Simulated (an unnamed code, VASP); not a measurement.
# Sr2Fe2S2OF2: VASP beside the unnamed code, part 2 of 2

Wanted: the spread between two codes on one cell, functional and k mesh. The cell is taken from a series of VASP runs on this material, whose earlier steps may have relaxed, scaled or displaced it; both programs get it as it stands. Other levels of theory on this material are compared in a session of their own.

VASP 6.6.1 and the unnamed code.

So far: Set-up; VASP: single point, PBEsol, DFT+U.

## 3. The unnamed code: single point, PBEsol, DFT+U

Level of this step: the unnamed code beside VASP: Kohn-Sham DFT, plane waves, PBEsol, DFT+U (unnamed code).

The unnamed code runs on its default PAW (the set named soft_2) files.

The same cell, functional, mesh and smearing now go to the unnamed code, which takes its cutoff from its data sets.

Contents of input.yaml:

```yaml
crystal:
  lattice:
    - [-2.02, 2.02, 8.999]
    - [2.02, -2.02, 8.999]
    - [2.02, 2.02, -8.999]
  atoms:
    - { symbol: Sr, position: [0.329, 0.329, 0.0] }
    - { symbol: Sr, position: [0.671, 0.671, 0.0] }
    - { symbol: Fe, position: [0.5, 0.0, 0.5], spin: 3.0 }
    - { symbol: Fe, position: [0.0, 0.5, 0.5], spin: -3.0 }
    - { symbol: S, position: [0.90619, 0.90619, 0.0] }
    - { symbol: S, position: [0.09381, 0.09381, 0.0] }
    - { symbol: F, position: [0.75, 0.25, 0.5] }
    - { symbol: F, position: [0.25, 0.75, 0.5] }
    - { symbol: O, position: [0.5, 0.5, 0.0] }
hamiltonian:
  xc: pbesol
  pseudopotentials: { kind: paw }
  hubbard: { sites: [{ species: Fe, l: d, u_eff: 4.0 }] }
magnetization:
  spin_polarized: true
kpoints:
  mp_grid: { grid: [10, 10, 10] }
scf:
  occupations: { method: methfessel_paxton, width: 0.15 }
  n_extra_bands: 11
output:
  forces: true
  stress: true
  eigenvalues: true
```

Started as:

```bash
$ dft run input.yaml --threads 4 --pin off --max-ram 9216MiB --backend cpu --events-out ev --progress --plain --runs-dir out
```

Numbers of over 12 decimals in the logs are rounded to 6 here.

What it wrote:

```text
basis.fft_grid_basis auto: the FFT boxes are laid along the combinations [[1, 0, 1], [0, 1, 1], [0, 0, 1]] of the cell's own vectors, 4.040, 4.040 and 9.442 Å long. The dense box has 30×30×64 points. Along the cell's own vectors, as sized, it would have 64×64×64, 4.55 times as many. Of the 8 symmetry operations that the crystal satisfies within crystal.symmetry.tolerance (time reversal apart; of a slab, those that ke [...]
Sr: projections on atomic orbitals take those of the free atom [Ar 3d10] 4s2 4p6 5s2, of charge +0.00 (hamiltonian.pseudopotentials.projection_atoms); the dataset's partial waves leave at most 2.8e-6 of an orbital's norm unspanned inside its sphere
Fe: projections on atomic orbitals take those of the free atom [Ne] 3s2 3p6 3d6 4s2, of charge +0.00 (hamiltonian.pseudopotentials.projection_atoms); the dataset's partial waves leave at most 1.1e-6 of an orbital's norm unspanned inside its sphere
S: projections on atomic orbitals take those of the free atom [Ne] 3s2 3p4, of charge +0.00 (hamiltonian.pseudopotentials.projection_atoms); the dataset's partial waves leave at most 1.6e-7 of an orbital's norm unspanned inside its sphere
F: projections on atomic orbitals take those of the free atom [He] 2s2 2p5, of charge +0.00 (hamiltonian.pseudopotentials.projection_atoms); the dataset's partial waves leave at most 1.6e-8 of an orbital's norm unspanned inside its sphere
O: projections on atomic orbitals take those of the free atom [He] 2s2 2p4, of charge +0.00 (hamiltonian.pseudopotentials.projection_atoms); the dataset's partial waves leave at most 1.9e-8 of an orbital's norm unspanned inside its sphere
scf.n_extra_bands = 11 over 42 filled bands (N_el = 84.0): the run solves 53 bands
Engine: dft, aarch64-unknown-linux-gnu
Pseudopotentials: kind: paw
Pseudopotential: Sr, paw, valence charge 10, recommended cutoff 420 eV (normal), Sr.paw
Pseudopotential: Fe, paw, valence charge 16, recommended cutoff 420 eV (normal), Fe.paw
Pseudopotential: S, paw, valence charge 6, recommended cutoff 420 eV (normal), S.paw
Pseudopotential: F, paw, valence charge 7, recommended cutoff 420 eV (normal), F.paw
Pseudopotential: O, paw, valence charge 6, recommended cutoff 420 eV (normal), O.paw
Functional definition: PBEsol
  exchange = pbesol_x
  correlation = pbesol_c
Crystal: 9 atoms, lattice volume = 146.878 Å³
Basis set: ecut = 420 eV, 2899 PW (Γ), FFT grids on a1+a3, a2+a3, a3, exchange–correlation on 60×60×128 points (8 copies of the dense FFT grid, shifted against one another)
Bands: 53, of which v1, the nominal top of the filled ones, is band 42 counted from 1 (41 counted from 0)
Symmetry: 8 space group operations
Space group: Immm (ITA 71), of the structure as read, at distance tolerance 5.3e-5 Å
Magnetic group: BNS 139.535 (UNI 1195), of the structure as read, at distance tolerance 5.3e-5 Å
k-points: 171 of 1000
Non-local potential: Sr, projectors of the file, l = 0: 3, l = 1: 2, l = 2: 2
Non-local potential: Fe, projectors of the file, l = 0: 3, l = 1: 2, l = 2: 3, l = 3: 1
Non-local potential: S, projectors of the file, l = 0: 2, l = 1: 2, l = 2: 2
Non-local potential: F, projectors of the file, l = 0: 2, l = 1: 2, l = 2: 1
Non-local potential: O, projectors of the file, l = 0: 2, l = 1: 2, l = 2: 1
PAW form: soft (Blöchl's): semilocal exchange-correlation on the pseudo side does not see the compensation charge
PAW frozen core: Sr, regenerated for the run's functional, and the local potential with it (the file was generated under x = pbe(κ = 0.804, μ = 0.219515), c = pbe(β = 0.066725))
PAW frozen core: Fe, regenerated for the run's functional, and the local potential with it (the file was generated under x = pbe(κ = 0.804, μ = 0.219515), c = pbe(β = 0.066725))
PAW frozen core: S, regenerated for the run's functional, and the local potential with it (the file was generated under x = pbe(κ = 0.804, μ = 0.219515), c = pbe(β = 0.066725))
PAW frozen core: F, regenerated for the run's functional, and the local potential with it (the file was generated under x = pbe(κ = 0.804, μ = 0.219515), c = pbe(β = 0.066725))
PAW frozen core: O, regenerated for the run's functional, and the local potential with it (the file was generated under x = pbe(κ = 0.804, μ = 0.219515), c = pbe(β = 0.066725))
PAW one-centre angular grid: Sr, 110 points (default); XC on 64 Gauss nodes
PAW one-centre angular grid: Fe, 590 points (default); XC on 64 Gauss nodes
PAW one-centre angular grid: S, 110 points (default); XC on 64 Gauss nodes
PAW one-centre angular grid: F, 110 points (default); XC on 64 Gauss nodes
PAW one-centre angular grid: O, 110 points (default); XC on 64 Gauss nodes
Initial density: superposition of atomic densities (chi_scale 0.1, normalization cell, long waves kept whole (reshape's long-wave potential 1.97 eV rms))
Starting moments: Σ|m| = 6 μB on 2 of 9 sites
Starting magnetic order: altermagnet, d-wave, planar spin-momentum locking; spin-degenerate planes through Γ normal to [1 -1 0], [1 1 2] of the run's lattice
Initial wavefunctions: pseudopotential atomic-orbital guess
Functional: x = pbesol(κ = 0.804, μ = 0.123457), c = pbesol(β = 0.046)
[...]
SCF iter   9: F=—  HF=-19821.586968 eV  |F-HF|=—  |Δ(HF+E_count)|=   2.45e-1  Δρ=3.54e-3 (↑3.54e-3 ↓3.54e-3)  dr2=1.08e-1  dr2_m=8.35e-4  M=0.000 μB ∫|m|=7.454 μB  β_m=0.80  ethr=1.09e-3  ⟨swp⟩=3.8  Hψ=30160  notcnv=0  defer=1837
[...]
SCF iter  24: F=—  HF=-19821.565838 eV  |F-HF|=—  |Δ(HF+E_count)|=   3.77e-6  Δρ=2.87e-5 (↑2.85e-5 ↓2.87e-5)  dr2=2.40e-6  dr2_m=1.88e-7  M=0.000 μB ∫|m|=7.470 μB  β_m=0.74  ethr=1.94e-9  ⟨swp⟩=2.0  Hψ=30482  notcnv=0  defer=903
SCF iter  25: F=—  HF=-19821.565838 eV  |F-HF|=—  |Δ(HF+E_count)|=         —  Δρ=4.53e-6 (↑4.51e-6 ↓4.53e-6)  dr2=1.22e-7  dr2_m=5.63e-9  M=0.000 μB ∫|m|=7.470 μB  β_m=0.74  ethr=1.94e-9  ⟨swp⟩=2.0  Hψ=30482  notcnv=0  defer=903
Mixer restart at iter 25: flushing history
iteration 25: the input's own smearing fills from here on; a Gaussian of 0.15 eV has filled iterations ahead of it
iter 26 met the thresholds in force, and the SCF goes on: an eigenvalue changes by 0.54 meV, over its tolerance of 0.50 meV (output.eigenvalues, Limitations)
SCF iter  26: F=-19821.565838 eV  HF=-19821.565838 eV  |F-HF|=3.53e-8  |Δ(HF+E_count)|=   6.66e-9  S|Δr|=    0.00e0  Δρ=3.04e-6 (↑3.03e-6 ↓3.04e-6)  dr2=4.69e-8  dr2_m=1.45e-9  M=0.000 μB ∫|m|=7.470 μB  β_m=0.72  ethr=1.19e-10  ⟨swp⟩=11.1  Hψ=94623  notcnv=0
iter 27 met the thresholds in force, and the SCF goes on: an eigenvalue changes by 0.54 meV, over its tolerance of 0.50 meV (output.eigenvalues, Limitations)
SCF iter  27: F=-19821.565838 eV  HF=-19821.565838 eV  |F-HF|=1.86e-8  |Δ(HF+E_count)|=   5.71e-9  S|Δr|=    0.00e0  Δρ=1.55e-6 (↑1.53e-6 ↓1.55e-6)  dr2=2.31e-8  dr2_m=5.39e-10  M=0.000 μB ∫|m|=7.470 μB  β_m=1.00  ethr=5.59e-11  ⟨swp⟩=2.0  Hψ=58844  notcnv=0
Mixer restart at iter 27: flushing history
SCF iter  28: F=-19821.565838 eV  HF=-19821.565838 eV  |F-HF|=1.12e-7  |Δ(HF+E_count)|=   2.19e-8  S|Δr|=    0.00e0  Δρ=3.93e-6 (↑3.93e-6 ↓3.93e-6)  dr2=1.18e-7  dr2_m=2.01e-10  M=0.000 μB ∫|m|=7.470 μB  β_m=1.00  ethr=2.75e-11  ⟨swp⟩=2.7  Hψ=31254  notcnv=0  κ⁻¹=1.0e0(r=1)
SCF iter  29: F=-19821.565838 eV  HF=-19821.565838 eV  |F-HF|=6.42e-9  |Δ(HF+E_count)|=   2.67e-8  S|Δr|=    0.00e0  Δρ=1.09e-6 (↑1.09e-6 ↓1.09e-6)  dr2=7.17e-9  dr2_m=3.76e-11  M=0.000 μB ∫|m|=7.470 μB  ethr=2.75e-11  ⟨swp⟩=2.0  Hψ=60440  notcnv=0
SCF 1 converged in 29 iterations: F = -19821.565838 eV  dr2 = 7.17e-9
  greatest PAW one-centre occupation: 1.004 electrons in one spin orbital (limit 2), on the Fe atom at site 2 (counted from 0), in its partial waves of l = 1
this state was not tested for a lower state beside it, because cold or Methfessel-Paxton smearing, or corrected tetrahedra, fill the levels in a way that the test cannot read (fill_not_monotonic; see scf.lower_state_search)
SCF converged after 29 iterations
an eigenvalue changed by more than its tolerance at an iteration that met the thresholds in force, so the SCF went on 2 times, its first undamped step at iteration 27: the last check found none over its tolerance
Magnetization: 0.0000 μB (42.0000 up, 42.0000 down)
Absolute magnetization: 7.4709 μB (∫|ρ↑−ρ↓|, with the PAW one-centre terms)
Spin contamination: 3.9492 ħ² per cell (⟨S²⟩ above its minimum at these occupations)
Per-site moments (μB) at R_I (Å): [(1.0370752359266332e-10, 1.018970), (1.0370758386130083e-10, 1.018970), (3.260306, 0.83325), (-3.260306, 0.83325), (-7.807571004102384e-9, 1.085986), (-7.807570895651515e-9, 1.085986), (4.21063213835578e-10, 1.018970), (4.2106297456331554e-10, 1.018970), (-6.688465350760002e-9, 0.83325)]
Free energy (F): -19821.565838 eV
Harris-Foulkes:  -19821.565838 eV  (|F-HF|=6.42e-9)
Internal energy: -19821.565838 eV  (E = F + TS)
E sigma→0 (E₀):  -19821.565838 eV
Fermi energy:    9.846107 eV
Step filling:    the computed levels leave a gap of 2.3239 eV = 15.5 smearing widths at the electron count; against every level under it full and every level over it empty, smearing changes F+E_penalty+E_count by +1.61e-26 meV and its σ→0 estimate by -4.73e-25 meV
--- Per-component energies (eV) ---
  E_band       = -898.079566
  E_kinetic    = 1974.583408
  E_local      = -10423.931378  (includes V_loc(G=0)·N_el)
  E_nonlocal   = 1123.199239
  E_hartree    = 4204.900342
  E_xc         = -995.775727
  E_vxc        = -1091.446799  (∫ρ·V_xc dr)
  E_hubbard    = 1.710032  (on-site DFT+U / exact-exchange correction)
  E_vhub       = -21.935107  (the Hubbard potential's part of the band-sum identity)
  E_paw        = -9676.439118  (= ΣΔE_a)
  E_vpaw       = -868.361024  (= ΣTr[D̂ρ^β])
  E_aug_tail   = 0.007831  (compensation charges beyond the density's cutoff)
  E_ewald      = -6030.691638
  E_core_change = 0.871170  (= ΣΔE_core)
  E_smearing   = 0.000000  (= −TS)
  E_closure    = -0.000000  (closes the sum)
  Σ components = -19821.565838   (vs F -19821.565838, Δ=0.00e0)
--- Forces (eV/Å), atoms counted from 1 ---
  atom   1  Sr     0.00000000     0.00000000    -0.06885689
  atom   2  Sr     0.00000000     0.00000000     0.06885689
  atom   3  Fe     0.00000000     0.00000000    -0.00000000
  atom   4  Fe     0.00000000     0.00000000     0.00000000
  atom   5  S      0.00000000     0.00000000    -0.01646646
  atom   6  S      0.00000000     0.00000000     0.01646646
  atom   7  F      0.00000000     0.00000000     0.00000004
  atom   8  F      0.00000000     0.00000000    -0.00000004
  atom   9  O      0.00000000     0.00000000     0.00000000
  max |Σ_I F_I| component: 2.52e-29 eV/Å
--- Stress (GPa, compression-positive) ---
       -1.250108       0.000000       0.000000
        0.000000      -1.250108       0.000000
        0.000000       0.000000      -1.315928
  P = ⅓ Tr σ = -1.2720 GPa (-12.720 kbar)
--- Band table (eV; the first three rows and the last of 342) ---
  k-point 0 ↑: bands = [... 38 lower, 7.5442, 7.5619, 7.9785, 8.3823, 11.2336, 11.3501, 11.4935, 11.9734, ... 7 higher]
  k-point 1 ↑: bands = [... 38 lower, 7.3484, 7.8746, 7.9700, 8.2441, 11.2564, 11.4593, 11.5243, 12.1238, ... 7 higher]
  k-point 2 ↑: bands = [... 38 lower, 7.3554, 7.7133, 8.1231, 8.1292, 11.3375, 11.5191, 11.8701, 12.1021, ... 7 higher]
  k-point 170 ↓: bands = [... 38 lower, 7.5345, 7.5476, 7.5757, 8.4106, 11.2339, 11.3482, 11.4911, 12.2416, ... 7 higher]
Occupation matrices written to <dir>
```

Elapsed: 2.3 min, on 4 threads of Arm Neoverse V2, shared host; peak memory 3 GiB; 8.9 min of CPU time.

In the SCF lines HF is the Harris–Foulkes energy and dr2 the Hartree energy of the density residual, in eV; the loop may stop once dr2 is under the threshold and the program's other checks hold. Hψ counts applications of the Hamiltonian.

The run ends at a pressure of -1.27 GPa, with forces up to 0.069 eV/Å.

## 4. Side by side

Known differences besides the potentials themselves: U acts on the PAW sphere in VASP and on atomic orbitals in the unnamed code, so only states and trends compare; the data sets hold 84 valence electrons in the unnamed code (default PAW (the set named soft_2) files) and 68 in VASP; the cutoff is 420 eV in the unnamed code and 480 eV in VASP; the unnamed code makes its cores anew for this functional, VASP keeps those of its PBE data sets; site moments are counted in spheres of each program's own size. Total energies have different zeros and are not compared.

Both answers:

```csv
quantity,unnamed code,VASP,difference
pressure (GPa),-1.27,-2.01,+0.74
pressure without the unnamed code's Pulay correction (GPa),-1.55,-2.01,+0.46
gap on the k mesh (eV),2.324,2.404,-0.080
moment on Fe3 (μB),3.26,3.63,-0.37
moment on Fe4 (μB),-3.26,-3.63,+0.37
```

Forces (eV/Å; atoms numbered as in POSCAR):

```csv
atom,"unnamed code x, y, z","VASP x, y, z"
Sr1,"0.000, 0.000, -0.069","0.000, 0.000, -0.005"
Sr2,"0.000, 0.000, 0.069","0.000, 0.000, 0.005"
Fe3,"0.000, 0.000, 0.000","0.000, 0.000, 0.000"
Fe4,"0.000, 0.000, 0.000","0.000, 0.000, 0.000"
S5,"0.000, 0.000, -0.016","0.000, 0.000, 0.078"
S6,"0.000, 0.000, 0.016","0.000, 0.000, -0.078"
F7,"0.000, 0.000, 0.000","0.000, 0.000, 0.000"
F8,"0.000, 0.000, 0.000","0.000, 0.000, 0.000"
O9,"0.000, 0.000, 0.000","0.000, 0.000, 0.000"
```

The forces differ by 31 meV/Å r.m.s., which is 145.8 % of the r.m.s. force of 0.02 eV/Å (both taken over all components). A gap on the mesh is an upper bound, since the band edges may lie between its points. The unnamed code's pressure holds a Pulay correction of 0.28 GPa; VASP's holds none.

## 5. What came out

```yaml
difference_in_gap_on_the_k_mesh_single_point_pbesol_dft_u: -0.080 eV
r_m_s_force_difference_single_point_pbesol_dft_u: 31 meV/Å
difference_in_pressure_single_point_pbesol_dft_u: 0.74 GPa
```

In words: The r.m.s. force difference is 31 meV/Å (single point, PBEsol, DFT+U). 14 further runs of this series are not shown here. How closely two codes agree says nothing of how well the functional describes the real material.

[Lines on the potential files, build, host, timing and source positions are cut from VASP's logs without a mark.]

[Logs are printed without paths, hosts, clocks, repeated set-up lines and the standing remarks that a program may print on its own settings, such as how far it seeks lower states.]

[Hosts, paths, dates, database ids (printed as entryN), source tags and the programs' standing remarks are cut or masked in the printed files.]
